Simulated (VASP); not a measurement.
# Rb2NaFeF6 (Fm-3m) in VASP: electric field gradients with PBEsol+U

Aim: the electric field gradients of Rb2NaFeF6 with PBEsol+U.

Everything below comes from runs of VASP 6.6.1. Logs are shortened: lines on timing, memory, paths and dates and some standing lists are left out, and cuts for length are marked.

## 1. The cell of the first run

Symmetry: Fm-3m, No. 225, cubic system. Conventional cell: a = 8.462 Å, b = 8.462 Å, c = 8.462 Å, α = 90.00°, β = 90.00°, γ = 90.00°. Within 3.9 Å of Rb (site symmetry -43m) lie 12 F at 3.00 Å and 4 Na at 3.66 Å and 4 Fe at 3.66 Å. Within 2.6 Å of Fe (site symmetry m-3m) lie 6 F at 1.95 Å. Within 3.0 Å of Na (site symmetry m-3m) lie 6 F at 2.28 Å. Within 2.6 Å of F (site symmetry 4mm) lie 1 Fe at 1.95 Å and 1 Na at 2.28 Å.

## 2. Electric field gradients, PBEsol+U, collinear spin, ferromagnetic start

Contents of INCAR:

```
SYSTEM = Rb2NaFeF6
PREC     = Accurate       ! precision mode
ENCUT    = 520            ! plane-wave cutoff, eV
EDIFF    = 1E-8           ! SCF threshold, eV
ISMEAR   = -1             ! smearing method
SIGMA    = 0.02           ! smearing width, eV
LREAL    = Auto         
LASPH    = .True.         ! aspherical terms in the spheres
NELM     = 150            ! most SCF steps
ALGO     = Normal         ! electronic algorithm
ISIF     = 2              ! what is computed and relaxed
LWAVE    = .False.        ! write WAVECAR
LCHARG   = .False.        ! write CHGCAR
ISPIN    = 2              ! spin polarisation
MAGMOM   = 0 0 0 0 5 5 0 0 0 0 0 0 0 0 0 0 0 0 0 0 ! initial moments
LORBIT   = 11             ! projections on sites
LMAXMIX  = 4              ! l up to which the mixer works
LDAU     = .True.         ! DFT+U
LDAUTYPE = 2            
LDAUL    = -1 2 -1 -1     ! shell
LDAUU    = 0 4 0 0        ! U, eV
LDAUJ    = 0 0 0 0      
LDAUPRINT= 1            
GGA      = PS             ! functional
LEFG     = .True.       
NBANDS   = 95             ! bands
KPAR     = 4
```

Contents of KPOINTS:

```
Automatic mesh
0
Gamma
  4 4 4
  0 0 0
```

Contents of POSCAR:

```
Rb2NaFeF6
1.0
    0.0000000000      8.4620000000      8.4620000000
    4.2310000000      0.0000000000      4.2310000000
    4.2310000000      4.2310000000      0.0000000000
Rb Fe Na F
4 2 2 12
Direct
    0.3750020976      0.7499986016      0.7499986016
    0.8750020976      0.7499986016      0.7499986016
    0.1249979024      0.2500013984      0.2500013984
    0.6249979024      0.2500013984      0.2500013984
    0.0000000000      0.0000000000      0.0000000000
    0.5000000000      0.0000000000      0.0000000000
    0.2500000000      0.5000000000      0.5000000000
    0.7500000000      0.5000000000      0.5000000000
    0.3847188188      0.7694372198      0.2305625713
    0.8847188188      0.7694372198      0.2305625713
    0.1152811812      0.2305627802      0.7694374287
    0.6152811812      0.2305627802      0.7694374287
    0.3847188188      0.2305625713      0.7694372198
    0.8847188188      0.2305625713      0.7694372198
    0.1152811812      0.7694374287      0.7694374287
    0.6152811812      0.7694374287      0.7694374287
    0.1152811812      0.7694374287      0.2305627802
    0.6152811812      0.7694374287      0.2305627802
    0.3847188188      0.2305625713      0.2305625713
    0.8847188188      0.2305625713      0.2305625713
```

Potentials or basis: VASP PAW PBE potentials, release 64 (Rb_sv, Fe, Na_pv, F).

On the command line:

```
> cat potpaw_PBE.64/Rb_sv/POTCAR potpaw_PBE.64/Fe/POTCAR potpaw_PBE.64/Na_pv/POTCAR potpaw_PBE.64/F/POTCAR > POTCAR
> mpirun -np 4 vasp_std > vasp.out
```

OUTCAR:

```text
SYSTEM = Rb2NaFeF6
   PREC = Accurate
   ENCUT = 520
   EDIFF = 1E-8
   ISMEAR = -1
   LREAL = Auto
   LASPH = .True.
   NELM = 150
   ISIF = 2
   ISPIN = 2
   LORBIT = 11
   GGA = PS

 ion  position               nearest neighbor table
   1  0.375  0.750  0.750-  16 3.00  18 3.00  12 3.00   9 3.00  13 3.00  19 3.00   9 3.00  13 3.00
                            19 3.00  15 3.00  11 3.00  17 3.00   8 3.66   6 3.66   6 3.66   6 3.66
   2  0.875  0.750  0.750-  15 3.00  17 3.00  11 3.00  10 3.00  14 3.00  20 3.00  10 3.00  14 3.00
                            20 3.00  12 3.00  16 3.00  18 3.00   7 3.66   5 3.66   5 3.66   5 3.66
   3  0.125  0.250  0.250-  10 3.00  14 3.00  20 3.00  11 3.00  15 3.00  15 3.00  11 3.00  17 3.00
                            17 3.00   9 3.00  19 3.00  13 3.00   8 3.66   5 3.66   5 3.66   5 3.66
   4  0.625  0.250  0.250-   9 3.00  13 3.00  19 3.00  12 3.00  16 3.00  16 3.00  12 3.00  18 3.00
                            18 3.00  10 3.00  14 3.00  20 3.00   7 3.66   6 3.66   6 3.66   6 3.66
   5  0.000  0.000  0.000-  10 1.95  11 1.95  14 1.95  15 1.95  17 1.95  20 1.95   2 3.66   3 3.66
                             2 3.66   2 3.66   3 3.66   3 3.66   1 3.66   4 3.66
   6  0.500  0.000  0.000-   9 1.95  12 1.95  13 1.95  16 1.95  18 1.95  19 1.95   1 3.66   4 3.66
                             1 3.66   1 3.66   4 3.66   4 3.66   3 3.66   2 3.66
   7  0.250  0.500  0.500-   9 2.28  11 2.28  13 2.28  15 2.28  17 2.28  19 2.28   2 3.66   4 3.66
                             3 3.66   3 3.66   1 3.66   3 3.66   1 3.66   1 3.66
   8  0.750  0.500  0.500-  10 2.28  12 2.28  14 2.28  16 2.28  18 2.28  20 2.28   1 3.66   3 3.66
                             4 3.66   4 3.66   4 3.66   2 3.66   2 3.66   2 3.66
   9  0.385  0.769  0.231-   6 1.95   7 2.28   4 3.00   1 3.00   1 3.00   3 3.00
  10  0.885  0.769  0.231-   5 1.95   8 2.28   3 3.00   2 3.00   2 3.00   4 3.00
  11  0.115  0.231  0.769-   5 1.95   7 2.28   2 3.00   3 3.00   3 3.00   1 3.00
  12  0.615  0.231  0.769-   6 1.95   8 2.28   1 3.00   4 3.00   4 3.00   2 3.00
  13  0.385  0.231  0.769-   6 1.95   7 2.28   4 3.00   1 3.00   1 3.00   3 3.00
  14  0.885  0.231  0.769-   5 1.95   8 2.28   3 3.00   2 3.00   2 3.00   4 3.00
  15  0.115  0.769  0.769-   5 1.95   7 2.28   2 3.00   3 3.00   3 3.00   1 3.00
  16  0.615  0.769  0.769-   6 1.95   8 2.28   1 3.00   4 3.00   4 3.00   2 3.00
  17  0.115  0.769  0.231-   5 1.95   7 2.28   2 3.00   3 3.00   3 3.00   1 3.00
  18  0.615  0.769  0.231-   6 1.95   8 2.28   1 3.00   4 3.00   4 3.00   2 3.00
  19  0.385  0.231  0.231-   6 1.95   7 2.28   4 3.00   1 3.00   1 3.00   3 3.00
  20  0.885  0.231  0.231-   5 1.95   8 2.28   3 3.00   2 3.00   2 3.00   4 3.00

  LATTYP: Found a trigonal (rhomboedric) cell.
 ALAT       =    10.3637911017
 COS(alpha) =     0.8333333333

  Lattice vectors:

 A1 = (   4.2310000000,  -4.2310000000,  -8.4620000000)
 A2 = (   8.4620000000,  -4.2310000000,  -4.2310000000)
 A3 = (   4.2310000000,  -8.4620000000,  -4.2310000000)

Analysis of symmetry for initial positions (statically):
=====================================================================
 Subroutine PRICEL returns following result:

  LATTYP: Found a face centered cubic cell.
 ALAT       =     8.4620000000
[... 12 lines left out ...]
 Subroutine GETGRP returns: Found 12 space group operations
 (whereof 12 operations were pure point group operations)
 out of a pool of 12 trial point group operations.

The static configuration has the point symmetry D_3d.

Analysis of symmetry for dynamics (positions and initial velocities):
=====================================================================
 Subroutine PRICEL returns following result:

  LATTYP: Found a face centered cubic cell.
 ALAT       =     8.4620000000
[... 12 lines left out ...]
 Subroutine GETGRP returns: Found 12 space group operations
 (whereof 12 operations were pure point group operations)
 out of a pool of 12 trial point group operations.

The dynamic configuration has the point symmetry D_3d.

Analysis of structural, dynamic, and magnetic symmetry:
=====================================================================
 Subroutine PRICEL returns following result:

  LATTYP: Found a face centered cubic cell.
 ALAT       =     8.4620000000
[... 12 lines left out ...]
 Subroutine GETGRP returns: Found 12 space group operations
 (whereof 12 operations were pure point group operations)
 out of a pool of 12 trial point group operations.

The overall configuration has the point symmetry D_3d.

 Subroutine INISYM returns: Found 12 space group operations
 (whereof 12 operations are pure point group operations),
 and found     2 'primitive' translations

----------------------------------------------------------------------------------------

                                     Primitive cell

  volume of cell :     151.4813

  direct lattice vectors                    reciprocal lattice vectors
     0.000000000  4.231000000  4.231000000    -0.118175372  0.118175372  0.118175372
     4.231000000  0.000000000  4.231000000     0.118175372 -0.118175372  0.118175372
     4.231000000  4.231000000  0.000000000     0.118175372  0.118175372 -0.118175372
[... 212 lines left out ...]
 fundamental gap:      3.5528687862
 Fermi energy:        -1.1655728678

 spin component 1

 k-point     1 :       0.0000    0.0000    0.0000
  band No.  band energies     occupation
      1     -24.5900      1.00000
      2     -24.5264      1.00000
      3     -24.5239      1.00000
      4     -24.4873      1.00000
      5     -22.2411      1.00000
      6     -22.1505      1.00000
[... 1159 lines left out ...]
     86       7.8790      0.00000
     87       8.0753      0.00000
 Fermi energy:        -1.1655728678

 spin component 2

 k-point     1 :       0.0000    0.0000    0.0000
  band No.  band energies     occupation
      1     -24.5854      1.00000
      2     -24.5249      1.00000
      3     -24.5229      1.00000
      4     -24.4871      1.00000
      5     -22.0665      1.00000
      6     -21.9647      1.00000
[... 1159 lines left out ...]
     86       8.1434      0.00000
     87       8.1513      0.00000
 [bands above 87 left out]

------------------------ aborting loop because EDIFF is reached ----------------------------------------

  FORCE on cell =-STRESS in cart. coord.  units (eV):
  Direction    XX          YY          ZZ          XY          YZ          ZX
  --------------------------------------------------------------------------------------
  -------------------------------------------------------------------------------------
  Total       -1.8817597     -1.8817597     -1.8817597      0.0004870     -0.0004870      0.0004870
  in kB       -9.9514340     -9.9514340     -9.9514340      0.0025753     -0.0025753      0.0025753
  external PRESSURE =      -9.9514340 kB  Pullay stress =       0.0000000 kB

 VOLUME and BASIS-vectors are now :
 -----------------------------------------------------------------------------
  energy-cutoff  :      520.00
  volume of cell :      302.96
      direct lattice vectors                 reciprocal lattice vectors
     0.000000000  8.462000000  8.462000000    -0.059087686  0.059087686  0.059087686
     4.231000000  0.000000000  4.231000000     0.118175372 -0.118175372  0.118175372
     4.231000000  4.231000000  0.000000000     0.118175372  0.118175372 -0.118175372

 POSITION                                       TOTAL-FORCE (eV/Angst)
 -----------------------------------------------------------------------------------
      6.34649      6.34651      6.34651        -0.000048      0.000048      0.000048
      6.34649     10.57751     10.57751        -0.000048      0.000048      0.000048
      2.11551      2.11549      2.11549         0.000048     -0.000048     -0.000048
      2.11551      6.34649      6.34649         0.000048     -0.000048     -0.000048
      0.00000      0.00000      0.00000         0.000000     -0.000000     -0.000000
      0.00000      4.23100      4.23100         0.000000     -0.000000     -0.000000
[... 12 lines left out ...]
      1.95102      4.23100      4.23100        -0.208303      0.000355      0.000355
      1.95102      8.46200      8.46200        -0.208303      0.000355      0.000355
 -----------------------------------------------------------------------------------
    total drift:                               -0.000000     -0.000000     -0.000000

  FREE ENERGIE OF THE ION-ELECTRON SYSTEM (eV)
  ---------------------------------------------------
  free  energy   TOTEN  =       -98.0053005305 eV

  energy  without entropy=      -98.0053005305  energy(sigma->0) =      -98.00530053

 Electric field gradients (V/A^2)
---------------------------------------------------------------------
 ion       V_xx      V_yy      V_zz      V_xy      V_xz      V_yz
---------------------------------------------------------------------
   1       0.000    -0.000    -0.000    -0.001    -0.001     0.002
   2       0.000    -0.000    -0.000    -0.001    -0.001     0.002
   3       0.000    -0.000    -0.000    -0.001    -0.001     0.002
   4       0.000    -0.000    -0.000    -0.001    -0.001     0.002
   5       0.001    -0.001    -0.001    -0.001    -0.001     0.002
   6       0.001    -0.001    -0.001    -0.001    -0.001     0.002
[... 12 lines left out ...]
  19      65.084   -32.542   -32.542    -0.001    -0.001     0.002
  20      65.084   -32.542   -32.542    -0.001    -0.001     0.002
---------------------------------------------------------------------

 Electric field gradients after diagonalization (V/A^2)
 (convention: |V_zz| > |V_xx| > |V_yy|)
----------------------------------------------------------------------
 ion       V_xx      V_yy      V_zz     asymmetry (V_yy - V_xx)/ V_zz
----------------------------------------------------------------------
   1      -0.002    -0.001     0.003       0.322
   2      -0.002    -0.001     0.003       0.322
   3      -0.002    -0.001     0.003       0.322
   4      -0.002    -0.001     0.003       0.322
   5      -0.003    -0.000     0.003       0.807
   6      -0.003    -0.000     0.003       0.807
[... 12 lines left out ...]
  19     -32.544   -32.540    65.084       0.000
  20     -32.544   -32.540    65.084       0.000
----------------------------------------------------------------------

           NMR quadrupolar parameters

 Cq : quadrupolar parameter    Cq=e*Q*V_zz/h
 eta: asymmetry parameters     (V_yy - V_xx)/ V_zz
 Q  : nuclear electric quadrupole moment in mb (millibarn)
----------------------------------------------------------------------
 ion       Cq(MHz)       eta       Q (mb)
----------------------------------------------------------------------
   1       0.000       0.322       1.000
   2       0.000       0.322       1.000
   3       0.000       0.322       1.000
   4       0.000       0.322       1.000
   5       0.000       0.807       1.000
   6       0.000       0.807       1.000
[... 12 lines left out ...]
  19       0.157       0.000       1.000
  20       0.157       0.000       1.000
----------------------------------------------------------------------

 total charge

# of ion       s       p       d       tot
------------------------------------------
    1        1.935   5.359   0.021   7.315
    2        1.935   5.359   0.021   7.315
    3        1.935   5.359   0.021   7.315
    4        1.935   5.359   0.021   7.315
    5        0.361   0.542   5.761   6.664
    6        0.361   0.542   5.761   6.664
[... 12 lines left out ...]
   19        1.732   4.349   0.000   6.082
   20        1.732   4.349   0.000   6.082
--------------------------------------------------
tot         29.336  86.701  11.607 127.644

 magnetization (x)

# of ion       s       p       d       tot
------------------------------------------
    1        0.000   0.000  -0.000   0.000
    2        0.000   0.000  -0.000   0.000
    3        0.000   0.000  -0.000   0.000
    4        0.000   0.000  -0.000   0.000
    5        0.014   0.019   4.363   4.397
    6        0.014   0.019   4.363   4.397
[... 12 lines left out ...]
   19        0.002   0.086   0.000   0.088
   20        0.002   0.086   0.000   0.088
--------------------------------------------------
tot          0.062   1.071   8.726   9.860
```

It took 21 min on 4 MPI ranks of AMD EPYC 7R13 (Zen 3), shared host; peak memory 0.96 GiB.

Results:

- Free energy: -98.0053 eV
- Pressure: -1.0 GPa
- Largest force: 0.208 eV/Å
- Band gap on the k mesh: 3.55 eV
- Net moment: 10.00 μB per cell
- Site moments: Rb +0.00; Fe +4.40; Na +0.01; F +0.09 μB
- Largest electric field gradient by atom: Rb +0.0; Fe -0.0; Na -0.0; F +65.1 V/Å²
- Valence electrons inside the program's atomic spheres: Rb 7.32; Fe 6.66; Na 6.04; F 6.08

Forces in eV/Å, atoms in the order of the input:
```
Rb   0.000  0.000  0.000
Rb   0.000  0.000  0.000
Rb   0.000  0.000  0.000
Rb   0.000  0.000  0.000
Fe   0.000  0.000  0.000
Fe   0.000  0.000  0.000
Na   0.000  0.000  0.000
Na   0.000  0.000  0.000
F    0.000  0.000  0.208
F    0.000  0.000  0.208
F    0.000  0.000 -0.208
F    0.000  0.000 -0.208
F    0.000  0.208  0.000
F    0.000  0.208  0.000
F    0.208  0.000  0.000
F    0.208  0.000  0.000
F    0.000 -0.208  0.000
F    0.000 -0.208  0.000
F   -0.208  0.000  0.000
F   -0.208  0.000  0.000
```

Levels at points of the mesh, in eV from the valence-band top:
Spin up:
```csv
k point,band 76,band 77,band 78,band 79,band 80,band 81,band 82,band 83,band 84,band 85
"(0.00, 0.00, 0.00)",-0.68,-0.07,-0.07,0.00,0.00,6.24,8.40,8.57,8.97,8.97
"(0.50, 0.00, 0.00)",-0.74,-0.04,-0.04,-0.04,-0.04,6.97,6.97,9.39,9.39,9.42
"(0.00, 0.50, 0.00)",-0.69,-0.51,-0.07,-0.07,0.00,8.40,8.57,8.77,9.38,9.55
"(0.50, 0.50, 0.00)",-0.76,-0.28,-0.28,-0.04,-0.04,8.41,8.41,9.28,9.28,9.93
```
Spin down:
```tsv
k point	band 67	band 68	band 69	band 70	band 71	band 72	band 73	band 74
(0.00, 0.00, 0.00)	-0.68	-0.53	-0.53	-0.53	3.57	3.57	3.57	3.59
(0.50, 0.00, 0.00)	-0.63	-0.63	-0.59	-0.59	3.58	3.58	3.59	3.59
(0.00, 0.50, 0.00)	-0.73	-0.73	-0.68	-0.55	3.55	3.59	3.61	3.61
(0.50, 0.50, 0.00)	-0.79	-0.79	-0.62	-0.62	3.58	3.58	3.63	3.63
```

Electric field gradients, principal values (V/Å²):
| atom | least | middle | greatest (by size) |
| --- | --- | --- | --- |
| 1 Rb | -0.001 | -0.002 | 0.003 |
| 2 Rb | -0.001 | -0.002 | 0.003 |
| 3 Rb | -0.001 | -0.002 | 0.003 |
| 4 Rb | -0.001 | -0.002 | 0.003 |
| 5 Fe | 0.000 | -0.003 | 0.003 |
| 6 Fe | 0.000 | -0.003 | 0.003 |
| 7 Na | 0.000 | -0.004 | 0.004 |
| 8 Na | 0.000 | -0.004 | 0.004 |
| 9 F | -32.542 | -32.551 | 65.093 |
| 10 F | -32.542 | -32.551 | 65.093 |
| 11 F | -32.542 | -32.551 | 65.093 |
| 12 F | -32.542 | -32.551 | 65.093 |
| 13 F | -32.542 | -32.551 | 65.093 |
| 14 F | -32.542 | -32.551 | 65.093 |
| 15 F | -32.540 | -32.544 | 65.084 |
| 16 F | -32.540 | -32.544 | 65.084 |
| 17 F | -32.542 | -32.551 | 65.093 |
| 18 F | -32.542 | -32.551 | 65.093 |
| 19 F | -32.540 | -32.544 | 65.084 |
| 20 F | -32.540 | -32.544 | 65.084 |

Eigenvalues of the final occupation matrices:
| site | spin | trace | eigenvalues |
| --- | --- | --- | --- |
| site 5 d | 1 | 5.08 | 0.98 0.98 0.98 1.06 1.06 |
| site 5 d | 2 | 0.71 | 0.07 0.07 0.07 0.24 0.24 |
| site 6 d | 1 | 5.08 | 0.98 0.98 0.98 1.06 1.06 |
| site 6 d | 2 | 0.71 | 0.07 0.07 0.07 0.24 0.24 |

Caveat: without QUAD_EFG the Cq values of the log hold for a quadrupole moment of 1 mb, not for the nuclei; the PAW data sets were made with another functional, which shifts forces and pressure a little; only a ferromagnetic start was run, and an antiferromagnetic order may lie lower in energy.
